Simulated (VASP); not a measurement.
# SrBiO3 (SrBiO3 (P2_1/c)) (P2_1/c) in VASP: single point with r2SCAN

Aim: the single point of SrBiO3 (SrBiO3 (P2_1/c)) with r2SCAN.

Program: VASP 6.6.1. These are calculated values, not measurements. Logs are shortened: lines on timing, memory, paths and dates and some standing lists are left out, and cuts for length are marked.

## (1) The cell of the first run

Symmetry: P2_1/c, No. 14, monoclinic system. Conventional cell: a = 5.948 Å, b = 6.130 Å, c = 10.363 Å, α = 90.00°, β = 124.93°, γ = 90.00°. Sr (site symmetry 1) has 8 O at 2.50 to 3.06 Å within 3.3 Å. Within 3.1 Å of Bi (site symmetry -1) lie 6 O at 2.31 to 2.33 Å. Within 2.8 Å of Bi (site symmetry -1) lie 6 O at 2.12 to 2.13 Å. Within 2.8 Å of O (site symmetry 1) lie 2 Bi at 2.13 to 2.33 Å and 2 Sr at 2.53 to 2.79 Å. O (site symmetry 1) has 2 Bi at 2.12 to 2.31 Å and 1 Sr at 2.53 Å within 2.8 Å. O (site symmetry 1) has 2 Bi at 2.13 to 2.33 Å and 2 Sr at 2.50 to 2.60 Å within 2.8 Å.

## (2) Single point, r2SCAN

Contents of POSCAR:

```
SrBiO3
1.0
    5.9476770712      0.0000000000      0.0030227208
    0.0000000000      6.1297016091      0.0000000000
   -5.9382002743      0.0000000000      8.4934405102
Sr Bi O
4 4 12
Direct
    0.7366329609      0.4497924151      0.7506734520
    0.2633670391      0.9497924151      0.7493265480
    0.2633670391      0.5502075849      0.2493265480
    0.7366329609      0.0502075849      0.2506734520
    0.0000000000      0.0000000000      0.0000000000
    0.0000000000      0.5000000000      0.5000000000
    0.5000000000      0.0000000000      0.5000000000
    0.5000000000      0.5000000000      0.0000000000
    0.6295145169      0.2155386817      0.9411454620
    0.3704854831      0.7155386817      0.5588545380
    0.3704854831      0.7844613183      0.0588545380
    0.6295145169      0.2844613183      0.4411454620
    0.7342996296      0.6931134452      0.9475059394
    0.2657003704      0.1931134452      0.5524940606
    0.2657003704      0.3068865548      0.0524940606
    0.7342996296      0.8068865548      0.4475059394
    0.1580549110      0.5419128454      0.7625571060
    0.8419450890      0.0419128454      0.7374428940
    0.8419450890      0.4580871546      0.2374428940
    0.1580549110      0.9580871546      0.2625571060
```

Contents of INCAR.step1:

```
SYSTEM = SrBiO3
ALGO = Normal ; EDIFF = 1E-4
ENCUT = 520 ; GGA = PE
ISMEAR = -1 ; KPAR = 4
LASPH = .True. ; LCHARG = .False.
LREAL = Auto ; LWAVE = .True.
NBANDS = 102 ; NELM = 100
PREC = Accurate ; SIGMA = 0.01
```

Contents of INCAR.step2:

```
SYSTEM = SrBiO3
ALGO = Normal ; EDIFF = 1E-6
ENCUT = 520 ; ISIF = 2
ISMEAR = -1 ; ISTART = 1
KPAR = 4 ; LASPH = .True.
LCHARG = .False. ; LMIXTAU = .True.
LREAL = Auto ; LWAVE = .False.
METAGGA = R2SCAN ; NBANDS = 102
NELM = 100 ; PREC = Accurate
SIGMA = 0.01
```

Contents of KPOINTS:

```
k-points
0
Gamma
  6 5 3
  0 0 0
```

Potentials or basis: VASP PAW PBE potentials, release 64 (Sr_sv, Bi_d, O).

The run is started by

```bash
> cat potpaw_PBE.64/Sr_sv/POTCAR potpaw_PBE.64/Bi_d/POTCAR potpaw_PBE.64/O/POTCAR > POTCAR
> cp INCAR.step1 INCAR
> mpirun -np 4 vasp_std > vasp.out
> cp INCAR.step2 INCAR
> mpirun -np 4 vasp_std > vasp.out
```

OUTCAR:

```text
SYSTEM = SrBiO3
   EDIFF = 1E-6
   ENCUT = 520
   ISIF = 2
   ISMEAR = -1
   ISTART = 1
   LASPH = .True.
   LREAL = Auto
   METAGGA = R2SCAN
   NELM = 100
   PREC = Accurate

 ion  position               nearest neighbor table
   1  0.737  0.450  0.751-  17 2.50  10 2.53  13 2.53  18 2.60   9 2.79  14 2.82  15 3.03  12 3.06
                             5 3.48   7 3.48   8 3.59   6 3.61   8 3.74   6 3.74   5 3.98   7 3.99
   2  0.263  0.950  0.749-  18 2.50   9 2.53  14 2.53  17 2.60  10 2.79  13 2.82  16 3.03  11 3.06
                             6 3.48   8 3.48   7 3.59   5 3.61   7 3.74   5 3.74   6 3.98   8 3.99
   3  0.263  0.550  0.249-  19 2.50  12 2.53  15 2.53  20 2.60  11 2.79  16 2.82  13 3.03  10 3.06
                             5 3.48   7 3.48   8 3.59   6 3.61   8 3.74   6 3.74   5 3.98   7 3.99
   4  0.737  0.050  0.251-  20 2.50  11 2.53  16 2.53  19 2.60  12 2.79  15 2.82  14 3.03   9 3.06
                             6 3.48   8 3.48   7 3.59   5 3.61   7 3.74   5 3.74   6 3.98   8 3.99
   5  0.000  0.000  0.000-  13 2.31  15 2.31  18 2.33  20 2.33   9 2.33  11 2.33   1 3.48   3 3.48
                             4 3.61   2 3.61   4 3.74   2 3.74   1 3.98   3 3.98
   6  0.000  0.500  0.500-  14 2.31  16 2.31  17 2.33  19 2.33  10 2.33  12 2.33   2 3.48   4 3.48
                             1 3.61   3 3.61   1 3.74   3 3.74   2 3.98   4 3.98
   7  0.500  0.000  0.500-  14 2.12  16 2.12  18 2.13  20 2.13  10 2.13  12 2.13   1 3.48   3 3.48
                             2 3.59   4 3.59   2 3.74   4 3.74   1 3.99   3 3.99
   8  0.500  0.500  0.000-  13 2.12  15 2.12  17 2.13  19 2.13   9 2.13  11 2.13   2 3.48   4 3.48
                             3 3.59   1 3.59   3 3.74   1 3.74   2 3.99   4 3.99
   9  0.630  0.216  0.941-   8 2.13   5 2.33   2 2.53   1 2.79   4 3.06
  10  0.370  0.716  0.559-   7 2.13   6 2.33   1 2.53   2 2.79   3 3.06
  11  0.370  0.784  0.059-   8 2.13   5 2.33   4 2.53   3 2.79   2 3.06
  12  0.630  0.284  0.441-   7 2.13   6 2.33   3 2.53   4 2.79   1 3.06
  13  0.734  0.693  0.948-   8 2.12   5 2.31   1 2.53   2 2.82   3 3.03
  14  0.266  0.193  0.552-   7 2.12   6 2.31   2 2.53   1 2.82   4 3.03
  15  0.266  0.307  0.052-   8 2.12   5 2.31   3 2.53   4 2.82   1 3.03
  16  0.734  0.807  0.448-   7 2.12   6 2.31   4 2.53   3 2.82   2 3.03
  17  0.158  0.542  0.763-   8 2.13   6 2.33   1 2.50   2 2.60
  18  0.842  0.042  0.737-   7 2.13   5 2.33   2 2.50   1 2.60
  19  0.842  0.458  0.237-   8 2.13   6 2.33   3 2.50   4 2.60
  20  0.158  0.958  0.263-   7 2.13   5 2.33   4 2.50   3 2.60

  LATTYP: Found a simple monoclinic cell.
 ALAT       =     5.9476778393
 B/A-ratio  =     1.0306041744
 C/A-ratio  =     1.4285354294
 COS(beta)  =    -0.0016235989

  Lattice vectors:

 A1 = (   5.9476770712,   0.0000000000,   0.0030227208)
 A2 = (   0.0000000000,  -6.1297016091,   0.0000000000)
 A3 = (  -0.0094767969,   0.0000000000,  -8.4964632310)

Analysis of symmetry for initial positions (statically):
=====================================================================
 Subroutine PRICEL returns:
 Original cell was already a primitive cell.

 Routine SETGRP: Setting up the symmetry group for a
 simple monoclinic supercell.

 Subroutine GETGRP returns: Found  4 space group operations
 (whereof  2 operations were pure point group operations)
 out of a pool of  4 trial point group operations.

The static configuration has the point symmetry S_2 .
 The point group associated with its full space group is C_2h.

Analysis of symmetry for dynamics (positions and initial velocities):
=====================================================================
 Subroutine PRICEL returns:
 Original cell was already a primitive cell.

 Routine SETGRP: Setting up the symmetry group for a
 simple monoclinic supercell.

 Subroutine GETGRP returns: Found  4 space group operations
 (whereof  2 operations were pure point group operations)
 out of a pool of  4 trial point group operations.

The dynamic configuration has the point symmetry S_2 .
 The point group associated with its full space group is C_2h.

 Subroutine INISYM returns: Found  4 space group operations
 (whereof  2 operations are pure point group operations),
 and found     1 'primitive' translations

----------------------------------------------------------------------------------------

                                     Primitive cell

  volume of cell :     309.7595

  direct lattice vectors                    reciprocal lattice vectors
     5.947677071  0.000000000  0.003022721     0.168073147  0.000000000  0.117508565
     0.000000000  6.129701609  0.000000000     0.000000000  0.163140078  0.000000000
    -5.938200274  0.000000000  8.493440510    -0.000059815  0.000000000  0.117696098

  length of vectors
[... 60 lines left out ...]
    -0.000019938  0.000000000  0.039232033     0.000000000  0.000000000  0.333333333

  Length of vectors
     0.034179610  0.032628016  0.039232038

  Shift w.r.t. Gamma in fractional coordinates (k-lattice)
     0.000000000  0.000000000  0.000000000

 Subroutine IBZKPT returns following result:
 ===========================================

 Found     30 irreducible k-points:

 Following reciprocal coordinates:
            Coordinates               Weight
  0.000000  0.000000  0.000000      1.000000
  0.166667  0.000000 -0.000000      2.000000
  0.333333  0.000000  0.000000      2.000000
  0.500000  0.000000 -0.000000      1.000000
  0.000000  0.200000  0.000000      2.000000
  0.166667  0.200000 -0.000000      4.000000
[... 16 lines left out ...]
 -0.333333  0.200000  0.333333      4.000000
 -0.166667  0.200000  0.333333      4.000000
 [... further k-points ...]
   k-points           NKPTS =     30   k-points in BZ     NKDIM =     30   number of bands    NBANDS=    102
   number of dos      NEDOS =    301   number of ions     NIONS =     20
   total plane-waves  NPLWV = 184320
   dimension x,y,z NGX =    48 NGY =   48 NGZ =   80
   dimension x,y,z NGXF=    96 NGYF=   96 NGZF=  160
   ions per type =               4   4  12
   NGX,Y,Z   is equivalent  to a cutoff of  13.42, 13.02, 12.83 a.u.
   NGXF,Y,Z  is equivalent  to a cutoff of  26.83, 26.04, 25.67 a.u.
 SYSTEM =  SrBiO3
   PREC   = accura    normal or accurate (medium, high low for compatibility)
   ISTART =      1    job   : 0-new  1-cont  2-samecut
   ICHARG =      0    charge: 1-file 2-atom 10-const
   ISPIN  =      1    spin polarized calculation?
   LNONCOLLINEAR =      F non collinear calculations
   LSORBIT =      F    spin-orbit coupling
   LASPH  =      T    aspherical Exc in radial PAW
   ENCUT  =  520.0 eV  38.22 Ry    6.18 a.u.  11.06 11.40 19.27*2*pi/ulx,y,z
   NELM   =    100;   NELMIN=  2; NELMDL=  0     # of ELM steps
   EDIFF  = 0.1E-05   stopping-criterion for ELM
   LREAL  =      T    real-space projection
   EDIFFG = 0.1E-04   stopping-criterion for IOM
   NSW    =      0    number of steps for IOM
   IBRION =     -1    ionic relax: 0-MD 1-quasi-New 2-CG
   NFREE  =      0    steps in history (QN), initial steepest desc. (CG)
   ISIF   =      2    stress and relaxation
   ISYM   =      2    0-nonsym 1-usesym 2-fastsym
   POTIM  = 0.5000    time-step for ionic-motion
   TEBEG  =    0.0;   TEEND  =   0.0 temperature during run
   PSTRESS=    0.0 pullay stress
   NELECT =     172.0000    total number of electrons
   NUPDOWN=      -1.0000    fix difference up-down
   EMIN   =  10.00;   EMAX   =-10.00  energy-range for DOS
   EFERMI =   0.00;   METHOD = LEGACY
   ISMEAR =    -1;   SIGMA  =   0.01  broadening in eV -4-tet -1-fermi 0-gaus
   EFERMI_NEDOS =   21; number of points for ismear=-14 and -15
   IALGO  =     38    algorithm
   IMIX   =      4    mixing-type and parameters
     AMIX     =   0.40;   BMIX     =  1.00
     AMIX_MAG =   1.60;   BMIX_MAG =  1.00
  volume/ion in A,a.u.               =      15.49       104.52
  Fermi-wavevector in a.u.,A,eV,Ry     =   1.345580  2.542777 24.634501  1.810585
  Thomas-Fermi vector in A             =   2.473481
   LORBIT       =      0    0 simple, 1 ext, 2 COOP (PROOUT), +10 PAW based schemes
   METAGGA = R2SCAN    functional components
   LHFCALC =     F    Hartree Fock is set to
   AEXX    =    0.0000 exact exchange contribution
   IVDW    =     0    specifies the selected vdW correction
   LEPSILON=     F    determine dielectric tensor
   LRPA    =     F    only Hartree local field effects (RPA)
 non-spin polarized calculation
  energy-cutoff  :      520.00
  volume of cell :      309.76
 maximum number of plane-waves:      8372
 NGX is ok and might be reduce to    48
   NGX = 23   NGY = 23   NGZ = 39

 number of electron     171.9999996 magnetization

 Free energy of the ion-electron system (eV)
  ---------------------------------------------------
  ext. energy  EPLUGINS =         0.00000000
  ---------------------------------------------------
  free energy    TOTEN  =      -406.23472157 eV

  energy without entropy =     -406.23472157  energy(sigma->0) =     -406.23472157

 E-fermi :   4.5651     XC(G=0): -11.0290

 val. band max:        4.3002712328   @ k =  -0.3333   0.4000   0.3333
 cond. band min:       5.0774429613   @ k =   0.5000   0.0000  -0.0000
 fundamental gap:      0.7771717285
 Fermi energy:         4.5650914102

 k-point     1 :       0.0000    0.0000    0.0000
  band No.  band energies     occupation
      1     -30.2793      2.00000
      2     -30.2720      2.00000
      3     -30.2612      2.00000
      4     -30.2554      2.00000
      5     -19.2854      2.00000
      6     -19.2767      2.00000
[... 2413 lines left out ...]
     97      10.9480      0.00000
     98      11.0751      0.00000

 [... further k-points ...]

 [bands above 98 left out]

------------------------ aborting loop because EDIFF is reached ----------------------------------------

  FORCE on cell =-STRESS in cart. coord.  units (eV):
  Direction    XX          YY          ZZ          XY          YZ          ZX
  --------------------------------------------------------------------------------------
  -------------------------------------------------------------------------------------
  Total        1.3036696      1.1675431      1.1039116      0.0000000      0.0000000     -0.0313677
  in kB        6.7430050      6.0389143      5.7097912      0.0000000      0.0000000     -0.1622438
  external PRESSURE =       6.1639035 kB  Pullay stress =       0.0000000 kB

 VOLUME and BASIS-vectors are now :
 -----------------------------------------------------------------------------
  energy-cutoff  :      520.00
  volume of cell :      309.76
      direct lattice vectors                 reciprocal lattice vectors
     5.947677071  0.000000000  0.003022721     0.168073147  0.000000000  0.117508565
     0.000000000  6.129701609  0.000000000     0.000000000  0.163140078  0.000000000
    -5.938200274  0.000000000  8.493440510    -0.000059815  0.000000000  0.117696098

 POSITION                                       TOTAL-FORCE (eV/Angst)
 -----------------------------------------------------------------------------------
     -0.07639      2.75709      6.37803        -0.005929     -0.004953     -0.000423
     -2.88323      5.82194      6.36516         0.005929     -0.004953      0.000423
      0.08587      3.37261      2.11844         0.005929      0.004953      0.000423
      2.89271      0.30776      2.13131        -0.005929      0.004953     -0.000423
      0.00000      0.00000      0.00000        -0.000000     -0.000000      0.000000
     -2.96910      3.06485      4.24672         0.000000     -0.000000      0.000000
[... 12 lines left out ...]
      3.59763      2.80794      2.01925         0.014143     -0.000091      0.049383
     -0.61906      5.87279      2.23049        -0.014143     -0.000091     -0.049383
 -----------------------------------------------------------------------------------
    total drift:                                0.000000     -0.000000      0.000000

  FREE ENERGIE OF THE ION-ELECTRON SYSTEM (eV)
  ---------------------------------------------------
  free  energy   TOTEN  =      -406.2347215745 eV

  energy  without entropy=     -406.2347215745  energy(sigma->0) =     -406.23472157
```

Run time: 35 min. Hardware: 4 MPI ranks of Intel Xeon Platinum 8488C (Sapphire Rapids), shared host; peak memory 0.89 GiB.

What came out:

- Free energy: -406.2347 eV
- Pressure: 0.6 GPa
- Largest force: 0.052 eV/Å
- Band gap on the k mesh: 0.78 eV, indirect (least direct gap 1.44 eV)

Forces on the atoms (eV/Å):
```
Sr  -0.006 -0.005  0.000
Sr   0.006 -0.005  0.000
Sr   0.006  0.005  0.000
Sr  -0.006  0.005  0.000
Bi   0.000  0.000  0.000
Bi   0.000  0.000  0.000
Bi   0.000  0.000  0.000
Bi   0.000  0.000  0.000
O    0.024 -0.040 -0.005
O   -0.024 -0.040  0.005
O   -0.024  0.040  0.005
O    0.024  0.040 -0.005
O    0.042  0.031 -0.002
O   -0.042  0.031  0.002
O   -0.042 -0.031  0.002
O    0.042 -0.031 -0.002
O   -0.014  0.000 -0.049
O    0.014  0.000  0.049
O    0.014  0.000  0.049
O   -0.014  0.000 -0.049
```

Stress tensor (GPa, compression positive):
```
 0.67  0.00 -0.02
 0.00  0.60  0.00
-0.02  0.00  0.57
```

Caveat: the PAW data sets were made with another functional, which shifts forces and pressure a little; spin-orbit coupling is left out, which moves the levels of the heavy elements.
